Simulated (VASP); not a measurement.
# CSO (R3m) in VASP: single point with PBEsol

Aim: the single point of CSO with PBEsol.

Program: VASP 6.6.1. These are calculated values, not measurements. Logs are shortened: lines on timing, memory, paths and dates and some standing lists are left out, and cuts for length are marked.

## Step 1: The cell of the first run

It takes space group R3m (No. 160, trigonal). Conventional cell: a = 6.407 Å, b = 6.407 Å, c = 5.904 Å, α = 90.00°, β = 90.00°, γ = 120.00°. C (site symmetry 3m) has 1 O at 1.14 Å and 1 S at 1.52 Å within 1.6 Å. Within 2.0 Å of S (site symmetry 3m) lie 1 C at 1.52 Å. Within 1.5 Å of O (site symmetry 3m) lie 1 C at 1.14 Å.

## Step 2: Single point, PBEsol

INCAR

```
SYSTEM = CSO
PREC = Accurate ; ENCUT = 600
EDIFF = 1E-6 ; ISMEAR = 0
SIGMA = 0.01 ; LREAL = .FALSE.
LASPH = .TRUE. ; NELM = 120
ALGO = Normal ; ISIF = 2
LWAVE = .FALSE. ; LCHARG = .FALSE.
GGA = PS ; NBANDS = 15
GGA_COMPAT = .FALSE.
```

KPOINTS

```
Automatic mesh
0
G
  6 6 6
  0 0 0
```

POSCAR

```
CSO
1.0
    3.2036968951      1.8496548409      1.9680529416
   -3.2036968951      1.8496548409      1.9680529416
    0.0000000000     -3.6993106543      1.9680529416
C S O
1 1 1
Direct
    0.7977030000      0.7977030000      0.7977030000
    0.5410040000      0.5410040000      0.5410040000
    0.9914930000      0.9914930000      0.9914930000
```

Potentials or basis: VASP PAW PBE potentials, release 64 (C, S, O).

The run is started by

```
$ cat potpaw_PBE.64/C/POTCAR potpaw_PBE.64/S/POTCAR potpaw_PBE.64/O/POTCAR > POTCAR
$ mpirun -np 1 vasp_std > vasp.out
```

OUTCAR:

```text
SYSTEM = CSO
   PREC = Accurate
   ENCUT = 600
   EDIFF = 1E-6
   ISMEAR = 0
   LREAL = .FALSE.
   LASPH = .TRUE.
   NELM = 120
   ISIF = 2
   GGA = PS

 ion  position               nearest neighbor table
   1  0.798  0.798  0.798-   3 1.14   2 1.52
   2  0.541  0.541  0.541-   1 1.52
   3  0.991  0.991  0.991-   1 1.14

  LATTYP: Found a trigonal (rhomboedric) cell.
 ALAT       =     4.1902424390
 COS(alpha) =    -0.1691077240

  Lattice vectors:

 A1 = (   3.2036968951,   1.8496548409,   1.9680529416)
 A2 = (  -3.2036968951,   1.8496548409,   1.9680529416)
 A3 = (   0.0000000000,  -3.6993106543,   1.9680529416)

Analysis of symmetry for initial positions (statically):
=====================================================================
 Subroutine PRICEL returns:
 Original cell was already a primitive cell.

 Routine SETGRP: Setting up the symmetry group for a
 trigonal (rhombohedral) supercell.

 Subroutine GETGRP returns: Found  6 space group operations
 (whereof  6 operations were pure point group operations)
 out of a pool of 12 trial point group operations.

The static configuration has the point symmetry C_3v.

Analysis of symmetry for dynamics (positions and initial velocities):
=====================================================================
 Subroutine PRICEL returns:
 Original cell was already a primitive cell.

 Routine SETGRP: Setting up the symmetry group for a
 trigonal (rhombohedral) supercell.

 Subroutine GETGRP returns: Found  6 space group operations
 (whereof  6 operations were pure point group operations)
 out of a pool of 12 trial point group operations.

The dynamic configuration has the point symmetry C_3v.

 Subroutine INISYM returns: Found  6 space group operations
 (whereof  6 operations are pure point group operations),
 and found     1 'primitive' translations

----------------------------------------------------------------------------------------

                                     Primitive cell

  volume of cell :      69.9730

  direct lattice vectors                    reciprocal lattice vectors
     3.203696895  1.849654841  1.968052942     0.156069696  0.090106886  0.169372152
    -3.203696895  1.849654841  1.968052942    -0.156069696  0.090106886  0.169372152
     0.000000000 -3.699310654  1.968052942     0.000000000 -0.180213772  0.169372108

  length of vectors
     4.190242142  4.190242142  4.190242439     0.247313418  0.247313418  0.247313393

  position of ions in fractional coordinates (direct lattice)
     0.797703000  0.797703000  0.797703000
     0.541004000  0.541004000  0.541004000
     0.991493000  0.991493000  0.991493000

[... 93 lines left out ...]
   EFERMI_NEDOS =   21; number of points for ismear=-14 and -15
   IALGO  =     38    algorithm
   IMIX   =      4    mixing-type and parameters
     AMIX     =   0.40;   BMIX     =  1.00
     AMIX_MAG =   1.60;   BMIX_MAG =  1.00
  volume/ion in A,a.u.               =      23.32       157.40
  Fermi-wavevector in a.u.,A,eV,Ry     =   1.001086  1.891778 13.635396  1.002173
  Thomas-Fermi vector in A             =   2.133485
   LORBIT       =      0    0 simple, 1 ext, 2 COOP (PROOUT), +10 PAW based schemes
   GGA     = PS    functional components
   LHFCALC =     F    Hartree Fock is set to
   AEXX    =    0.0000 exact exchange contribution
   IVDW    =     0    specifies the selected vdW correction
   LEPSILON=     F    determine dielectric tensor
   LRPA    =     F    only Hartree local field effects (RPA)
 non-spin polarized calculation
 Gauss-broadening in eV      SIGMA  =   0.01
  energy-cutoff  :      600.00
  volume of cell :       69.97
 maximum number of plane-waves:      2357
 NGX is ok and might be reduce to    36
   NGX = 17   NGY = 17   NGZ = 17

 number of electron      16.0000003 magnetization

 Free energy of the ion-electron system (eV)
  ---------------------------------------------------
  ext. energy  EPLUGINS =         0.00000000
  ---------------------------------------------------
  free energy    TOTEN  =       -20.50161174 eV

  energy without entropy =      -20.50161174  energy(sigma->0) =      -20.50161174

 E-fermi :  -2.2121     XC(G=0):  -7.1237

 val. band max:       -2.2733722471   @ k =   0.5000   0.0000   0.0000
 cond. band min:       2.8303211745   @ k =  -0.1667   0.1667   0.0000
 fundamental gap:      5.1036934216
 Fermi energy:        -2.2120618487

 k-point     1 :       0.0000    0.0000    0.0000
  band No.  band energies     occupation
      1     -23.8498      2.00000
      2     -15.8468      2.00000
      3      -8.5906      2.00000
      4      -6.6856      2.00000
      5      -6.6856      2.00000
      6      -6.2561      2.00000
      7      -2.4336      2.00000
      8      -2.4336      2.00000
      9       2.9097      0.00000
     10       2.9097      0.00000
     11       3.5472      0.00000
     12       6.8536      0.00000
     13       9.6232      0.00000
     14       9.6232      0.00000
[... 401 lines left out ...]
      2     -15.7838      2.00000
      3      -8.2838      2.00000
      4      -7.1283      2.00000
      5      -6.8810      2.00000
      6      -6.6585      2.00000
      7      -2.6985      2.00000
      8      -2.5170      2.00000
      9       3.2968      0.00000
     10       3.6007      0.00000
     11       5.8388      0.00000
     12       6.7623      0.00000
     13       7.9893      0.00000
     14       8.4685      0.00000
     15       9.8970      0.00000

 [... further k-points ...]

------------------------ aborting loop because EDIFF is reached ----------------------------------------

  FORCE on cell =-STRESS in cart. coord.  units (eV):
  Direction    XX          YY          ZZ          XY          YZ          ZX
  --------------------------------------------------------------------------------------
  -------------------------------------------------------------------------------------
  Total       -0.0379469     -0.0379469      7.4075781      0.0000000     -0.0000012      0.0000000
  in kB       -0.8688735     -0.8688734    169.6120106      0.0000000     -0.0000279      0.0000000
  external PRESSURE =      55.9580879 kB  Pullay stress =       0.0000000 kB

 VOLUME and BASIS-vectors are now :
 -----------------------------------------------------------------------------
  energy-cutoff  :      600.00
  volume of cell :       69.97
      direct lattice vectors                 reciprocal lattice vectors
     3.203696895  1.849654841  1.968052942     0.156069696  0.090106886  0.169372152
    -3.203696895  1.849654841  1.968052942    -0.156069696  0.090106886  0.169372152
     0.000000000 -3.699310654  1.968052942     0.000000000 -0.180213772  0.169372108

 POSITION                                       TOTAL-FORCE (eV/Angst)
 -----------------------------------------------------------------------------------
      0.00000     -0.00000      4.70977         0.000000      0.000000     -1.099765
      0.00000     -0.00000      3.19417         0.000000      0.000000     -2.334315
      0.00000     -0.00000      5.85393         0.000000     -0.000001      3.434080
 -----------------------------------------------------------------------------------
    total drift:                                0.000000     -0.000004      0.000287

  FREE ENERGIE OF THE ION-ELECTRON SYSTEM (eV)
  ---------------------------------------------------
  free  energy   TOTEN  =       -20.5016117362 eV

  energy  without entropy=      -20.5016117362  energy(sigma->0) =      -20.50161174
```

OSZICAR:

```text
N       E                     dE             d eps       ncg     rms          rms(c)
DAV:   1     0.749946222677E+02    0.74995E+02   -0.72008E+03   960   0.991E+02
DAV:   2    -0.159673308870E+02   -0.90962E+02   -0.83665E+02  1299   0.203E+02
DAV:   3    -0.218676542383E+02   -0.59003E+01   -0.58602E+01  1135   0.518E+01
DAV:   4    -0.219264757171E+02   -0.58821E-01   -0.58800E-01  1226   0.605E+00
DAV:   5    -0.219275104929E+02   -0.10348E-02   -0.10347E-02  1247   0.768E-01    0.176E+01
DAV:   6    -0.206860300842E+02    0.12415E+01   -0.25578E+00  1037   0.163E+01    0.883E+00
DAV:   7    -0.205271916753E+02    0.15884E+00   -0.35409E-01  1163   0.662E+00    0.566E+00
DAV:   8    -0.205063254159E+02    0.20866E-01   -0.19961E-01  1163   0.282E+00    0.102E+00
DAV:   9    -0.205016732606E+02    0.46522E-02   -0.10624E-02  1240   0.101E+00    0.476E-01
DAV:  10    -0.205015910553E+02    0.82205E-04   -0.44526E-03  1198   0.438E-01    0.164E-01
DAV:  11    -0.205015565480E+02    0.34507E-04   -0.16119E-04  1177   0.104E-01    0.332E-02
DAV:  12    -0.205016069040E+02   -0.50356E-04   -0.35109E-05  1170   0.453E-02    0.670E-03
DAV:  13    -0.205016112862E+02   -0.43822E-05   -0.33201E-06  1296   0.131E-02    0.535E-03
DAV:  14    -0.205016117362E+02   -0.44993E-06   -0.29804E-07   900   0.508E-03
   1 F= -.20501612E+02 E0= -.20501612E+02  d E =-.370779E-20
```

Wall time 48 s (1 thread of Intel Xeon 8481C, shared host); peak memory 0.21 GiB.

What came out:

- Free energy: -20.5016 eV
- Pressure: 5.6 GPa
- Largest force: 3.434 eV/Å
- Band gap on the k mesh: 5.10 eV (least direct gap 5.27 eV)

Forces in eV/Å, atoms in the order of the input:
```
C    0.000  0.000 -1.100
S    0.000  0.000 -2.334
O    0.000  0.000  3.434
```

Caveat: the stress differs along the axes, from -0 to 17 GPa; this functional lacks dispersion, which holds the molecules together, so the pressure and a relaxed volume are unreliable; the PAW data sets were made with another functional, which shifts forces and pressure a little. A k mesh can miss the band edges.
